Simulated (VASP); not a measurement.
# CdPd (P4/mmm) in VASP: single point with PBE

Aim: the single point of CdPd with PBE.

Program: VASP 6.6.1. These are calculated values, not measurements. Logs are shortened: lines on timing, memory, paths and dates and some standing lists are left out, and cuts for length are marked.

### Step 1. The crystal as given

It takes space group P4/mmm (No. 123, tetragonal). Conventional cell: a = 3.069 Å, b = 3.069 Å, c = 3.681 Å, α = 90.00°, β = 90.00°, γ = 90.00°. Cd (site symmetry 4/mmm) is surrounded by 8 Pd at 2.85 Å and 4 Cd at 3.07 Å. Pd (site symmetry 4/mmm) has 8 Cd at 2.85 Å and 4 Pd at 3.07 Å as nearest neighbours.

### Step 2. Single point, PBE

Input file INCAR:

```
PREC     = Accurate       # precision mode
ENCUT    = 520            # plane-wave cutoff, eV
EDIFF    = 1E-7           # SCF threshold, eV
ISMEAR   = -1             # smearing method
SIGMA    = 0.1            # smearing width, eV
LREAL    = False          # projectors in reciprocal space
LASPH    = True           # aspherical terms in the spheres
NELM     = 80             # most SCF steps
ALGO     = Fast           # electronic algorithm
ISIF     = 2              # what is computed and relaxed
LWAVE    = False          # write WAVECAR
LCHARG   = False          # write CHGCAR
GGA      = PE             # functional
NBANDS   = 18             # bands
```

Input file KPOINTS:

```
regular mesh
0
Gamma
  11 11 9
```

Input file POSCAR:

```
CdPd
1.0
    3.0694170000      0.0000000000      0.0000000000
    0.0000000000      3.0694170000      0.0000000000
    0.0000000000      0.0000000000      3.6811510000
Cd Pd
1 1
Direct
    0.0000000000      0.0000000000      0.0000000000
    0.5000000000      0.5000000000      0.5000000000
```

Potentials or basis: VASP PAW PBE potentials, release 64 (Cd, Pd).

Command:

```console
cat potpaw_PBE.64/Cd/POTCAR potpaw_PBE.64/Pd/POTCAR > POTCAR
mpirun -np 1 vasp_std > vasp.out
```

OUTCAR:

```text
PREC = Accurate
   ENCUT = 520
   EDIFF = 1E-7
   ISMEAR = -1
   LREAL = False
   LASPH = True
   NELM = 80
   ISIF = 2
   GGA = PE

 ion  position               nearest neighbor table
   1  0.000  0.000  0.000-   2 2.85   2 2.85   2 2.85   2 2.85   2 2.85   2 2.85   2 2.85   2 2.85

   2  0.500  0.500  0.500-   1 2.85   1 2.85   1 2.85   1 2.85   1 2.85   1 2.85   1 2.85   1 2.85

  LATTYP: Found a simple tetragonal cell.
 ALAT       =     3.0694170000
 C/A-ratio  =     1.1992997367

  Lattice vectors:

 A1 = (   3.0694170000,   0.0000000000,   0.0000000000)
 A2 = (   0.0000000000,   3.0694170000,   0.0000000000)
 A3 = (   0.0000000000,   0.0000000000,   3.6811510000)

Analysis of symmetry for initial positions (statically):
=====================================================================
 Subroutine PRICEL returns:
 Original cell was already a primitive cell.

 Routine SETGRP: Setting up the symmetry group for a
 simple tetragonal supercell.

 Subroutine GETGRP returns: Found 16 space group operations
 (whereof 16 operations were pure point group operations)
 out of a pool of 16 trial point group operations.

The static configuration has the point symmetry D_4h.

Analysis of symmetry for dynamics (positions and initial velocities):
=====================================================================
 Subroutine PRICEL returns:
 Original cell was already a primitive cell.

 Routine SETGRP: Setting up the symmetry group for a
 simple tetragonal supercell.

 Subroutine GETGRP returns: Found 16 space group operations
 (whereof 16 operations were pure point group operations)
 out of a pool of 16 trial point group operations.

The dynamic configuration has the point symmetry D_4h.

 Subroutine INISYM returns: Found 16 space group operations
 (whereof 16 operations are pure point group operations),
 and found     1 'primitive' translations

----------------------------------------------------------------------------------------

                                     Primitive cell

  volume of cell :      34.6813

  direct lattice vectors                    reciprocal lattice vectors
     3.069417000  0.000000000  0.000000000     0.325794768  0.000000000  0.000000000
     0.000000000  3.069417000  0.000000000     0.000000000  0.325794768  0.000000000
     0.000000000  0.000000000  3.681151000     0.000000000  0.000000000  0.271654165

  length of vectors
     3.069417000  3.069417000  3.681151000     0.325794768  0.325794768  0.271654165

  position of ions in fractional coordinates (direct lattice)
     0.000000000  0.000000000  0.000000000
     0.500000000  0.500000000  0.500000000

  ion indices of the primitive-cell ions
   primitive index   ion index
                 1           1
                 2           2

----------------------------------------------------------------------------------------

 KPOINTS: regular mesh

Automatic generation of k-mesh.
 Grid dimensions read from file:
 generate k-points for:   11   11    9

 Generating k-lattice:

  Cartesian coordinates                     Fractional coordinates (reciprocal lattice)
     0.029617706  0.000000000  0.000000000     0.090909091  0.000000000  0.000000000
     0.000000000  0.029617706  0.000000000     0.000000000  0.090909091  0.000000000
     0.000000000  0.000000000  0.030183796     0.000000000  0.000000000  0.111111111

  Length of vectors
     0.029617706  0.029617706  0.030183796

  Shift w.r.t. Gamma in fractional coordinates (k-lattice)
     0.000000000  0.000000000  0.000000000

 Subroutine IBZKPT returns following result:
 ===========================================

 Found    105 irreducible k-points:

 Following reciprocal coordinates:
            Coordinates               Weight
  0.000000  0.000000  0.000000      1.000000
  0.090909  0.000000  0.000000      4.000000
  0.181818  0.000000  0.000000      4.000000
  0.272727  0.000000  0.000000      4.000000
  0.363636  0.000000  0.000000      4.000000
  0.454545  0.000000  0.000000      4.000000
[... 16 lines left out ...]
  0.090909  0.000000  0.111111      8.000000
  0.181818  0.000000  0.111111      8.000000
 [... further k-points ...]
   k-points           NKPTS =    105   k-points in BZ     NKDIM =    105   number of bands    NBANDS=     18
   number of dos      NEDOS =    301   number of ions     NIONS =      2
   total plane-waves  NPLWV =  16128
   dimension x,y,z NGX =    24 NGY =   24 NGZ =   28
   dimension x,y,z NGXF=    48 NGYF=   48 NGZF=   56
   ions per type =               1   1
   NGX,Y,Z   is equivalent  to a cutoff of  13.00, 13.00, 12.65 a.u.
   NGXF,Y,Z  is equivalent  to a cutoff of  26.00, 26.00, 25.29 a.u.
 SYSTEM =  unknown system
   PREC   = accura    normal or accurate (medium, high low for compatibility)
   ISTART =      0    job   : 0-new  1-cont  2-samecut
   ICHARG =      2    charge: 1-file 2-atom 10-const
   ISPIN  =      1    spin polarized calculation?
   LNONCOLLINEAR =      F non collinear calculations
   LSORBIT =      F    spin-orbit coupling
   LASPH  =      T    aspherical Exc in radial PAW
   ENCUT  =  520.0 eV  38.22 Ry    6.18 a.u.   5.71  5.71  6.84*2*pi/ulx,y,z
   NELM   =     80;   NELMIN=  2; NELMDL= -5     # of ELM steps
   EDIFF  = 0.1E-06   stopping-criterion for ELM
   LREAL  =      F    real-space projection
   EDIFFG = 0.1E-05   stopping-criterion for IOM
   NSW    =      0    number of steps for IOM
   IBRION =     -1    ionic relax: 0-MD 1-quasi-New 2-CG
   NFREE  =      0    steps in history (QN), initial steepest desc. (CG)
   ISIF   =      2    stress and relaxation
   ISYM   =      2    0-nonsym 1-usesym 2-fastsym
   POTIM  = 0.5000    time-step for ionic-motion
   TEBEG  =    0.0;   TEEND  =   0.0 temperature during run
   PSTRESS=    0.0 pullay stress
   NELECT =      22.0000    total number of electrons
   NUPDOWN=      -1.0000    fix difference up-down
   EMIN   =  10.00;   EMAX   =-10.00  energy-range for DOS
   EFERMI =   0.00;   METHOD = LEGACY
   ISMEAR =    -1;   SIGMA  =   0.10  broadening in eV -4-tet -1-fermi 0-gaus
   EFERMI_NEDOS =   21; number of points for ismear=-14 and -15
   IALGO  =     68    algorithm
   IMIX   =      4    mixing-type and parameters
     AMIX     =   0.40;   BMIX     =  1.00
     AMIX_MAG =   1.60;   BMIX_MAG =  1.00
  volume/ion in A,a.u.               =      17.34       117.02
  Fermi-wavevector in a.u.,A,eV,Ry     =   1.406643  2.658170 26.921097  1.978645
  Thomas-Fermi vector in A             =   2.528983
   LORBIT       =      0    0 simple, 1 ext, 2 COOP (PROOUT), +10 PAW based schemes
   GGA     = PE    functional components
   LHFCALC =     F    Hartree Fock is set to
   AEXX    =    0.0000 exact exchange contribution
   IVDW    =     0    specifies the selected vdW correction
   LEPSILON=     F    determine dielectric tensor
   LRPA    =     F    only Hartree local field effects (RPA)
 non-spin polarized calculation
 RMM-DIIS sequential band-by-band and
  energy-cutoff  :      520.00
  volume of cell :       34.68
 maximum number of plane-waves:       946
 NGX is ok and might be reduce to    24
   NGX = 11   NGY = 11   NGZ = 13

 number of electron      21.9999998 magnetization

 Free energy of the ion-electron system (eV)
  ---------------------------------------------------
  ext. energy  EPLUGINS =         0.00000000
  ---------------------------------------------------
  free energy    TOTEN  =        -6.77394540 eV

  energy without entropy =       -6.75752656  energy(sigma->0) =       -6.76573598

 E-fermi :   5.9658     XC(G=0): -12.2041

 val. band max:        5.9448505166   @ k =   0.4545   0.0909   0.4444
 cond. band min:       5.9808600853   @ k =   0.4545   0.0000   0.3333
 fundamental gap:      0.0360095687
 Fermi energy:         5.9657646532

 k-point     1 :       0.0000    0.0000    0.0000
  band No.  band energies     occupation
      1      -3.3139      2.00000
      2      -3.1329      2.00000
      3      -2.3658      2.00000
      4      -2.3537      2.00000
      5      -2.3537      2.00000
      6      -2.1424      2.00000
[... 10 lines left out ...]
     17      20.3478      0.00000
     18      22.2615      0.00000

 k-point     2 :       0.0909    0.0000    0.0000
  band No.  band energies     occupation
      1      -3.2703      2.00000
      2      -3.0798      2.00000
      3      -2.3841      2.00000
      4      -2.3424      2.00000
      5      -2.2252      2.00000
      6      -2.1692      2.00000
[... 10 lines left out ...]
     17      21.5482      0.00000
     18      22.2969      0.00000

 k-point     3 :       0.1818    0.0000    0.0000
  band No.  band energies     occupation
      1      -3.1848      2.00000
      2      -2.9229      2.00000
      3      -2.4644      2.00000
      4      -2.3116      2.00000
      5      -2.2402      2.00000
      6      -1.7846      2.00000
[... 10 lines left out ...]
     17      22.0006      0.00000
     18      22.3721      0.00000

 k-point     4 :       0.2727    0.0000    0.0000
  band No.  band energies     occupation
      1      -3.0979      2.00000
      2      -2.7177      2.00000
      3      -2.5674      2.00000
      4      -2.3316      2.00000
      5      -2.2707      2.00000
      6      -1.0334      2.00000
[... 375 lines left out ...]
      4      -2.3512      2.00000
      5      -2.1960      2.00000
      6      -2.1378      2.00000
[... 10 lines left out ...]
     17      20.3152      0.00000
     18      22.2927      0.00000

 k-point    23 :       0.0909    0.0000    0.1111
  band No.  band energies     occupation
      1      -3.2578      2.00000
      2      -3.0475      2.00000
      3      -2.4061      2.00000
      4      -2.3432      2.00000
      5      -2.1648      2.00000
      6      -2.0355      2.00000
[... 10 lines left out ...]
     17      21.4358      0.00000
     18      22.1630      0.00000

 k-point    24 :       0.1818    0.0000    0.1111
  band No.  band energies     occupation
      1      -3.1747      2.00000
      2      -2.8873      2.00000
      3      -2.5038      2.00000
      4      -2.3251      2.00000
      5      -2.2329      2.00000
      6      -1.5927      2.00000
[... 10 lines left out ...]
     17      20.8549      0.00000
     18      22.9058      0.00000

 [... further k-points ...]
[... 5 lines left out ...]
  --------------------------------------------------------------------------------------
  -------------------------------------------------------------------------------------
  Total        0.2858996      0.2858996      0.4084037      0.0000000      0.0000000      0.0000000
  in kB       13.2077441     13.2077441     18.8670845      0.0000000      0.0000000      0.0000000
  external PRESSURE =      15.0941909 kB  Pullay stress =       0.0000000 kB

 VOLUME and BASIS-vectors are now :
 -----------------------------------------------------------------------------
  energy-cutoff  :      520.00
  volume of cell :       34.68
      direct lattice vectors                 reciprocal lattice vectors
     3.069417000  0.000000000  0.000000000     0.325794768  0.000000000  0.000000000
     0.000000000  3.069417000  0.000000000     0.000000000  0.325794768  0.000000000
     0.000000000  0.000000000  3.681151000     0.000000000  0.000000000  0.271654165

 POSITION                                       TOTAL-FORCE (eV/Angst)
 -----------------------------------------------------------------------------------
      0.00000      0.00000      0.00000         0.000000      0.000000      0.000000
      1.53471      1.53471      1.84058         0.000000      0.000000      0.000000
 -----------------------------------------------------------------------------------
    total drift:                                0.000000      0.000000     -0.000000

  FREE ENERGIE OF THE ION-ELECTRON SYSTEM (eV)
  ---------------------------------------------------
  free  energy   TOTEN  =        -6.7739454003 eV

  energy  without entropy=       -6.7575265631  energy(sigma->0) =       -6.76573598
```

Run time: 39 s. Hardware: 1 thread of Intel Xeon Platinum 8488C (Sapphire Rapids), shared host; peak memory 0.19 GiB.

Results:

```
Free energy            : -6.7739 eV
Pressure               : 1.5 GPa
Band gap on the k mesh : none (metal or under the smearing width)
```

Stress tensor (GPa, compression positive):
```
1.32 0.00 0.00
0.00 1.32 0.00
0.00 0.00 1.89
```
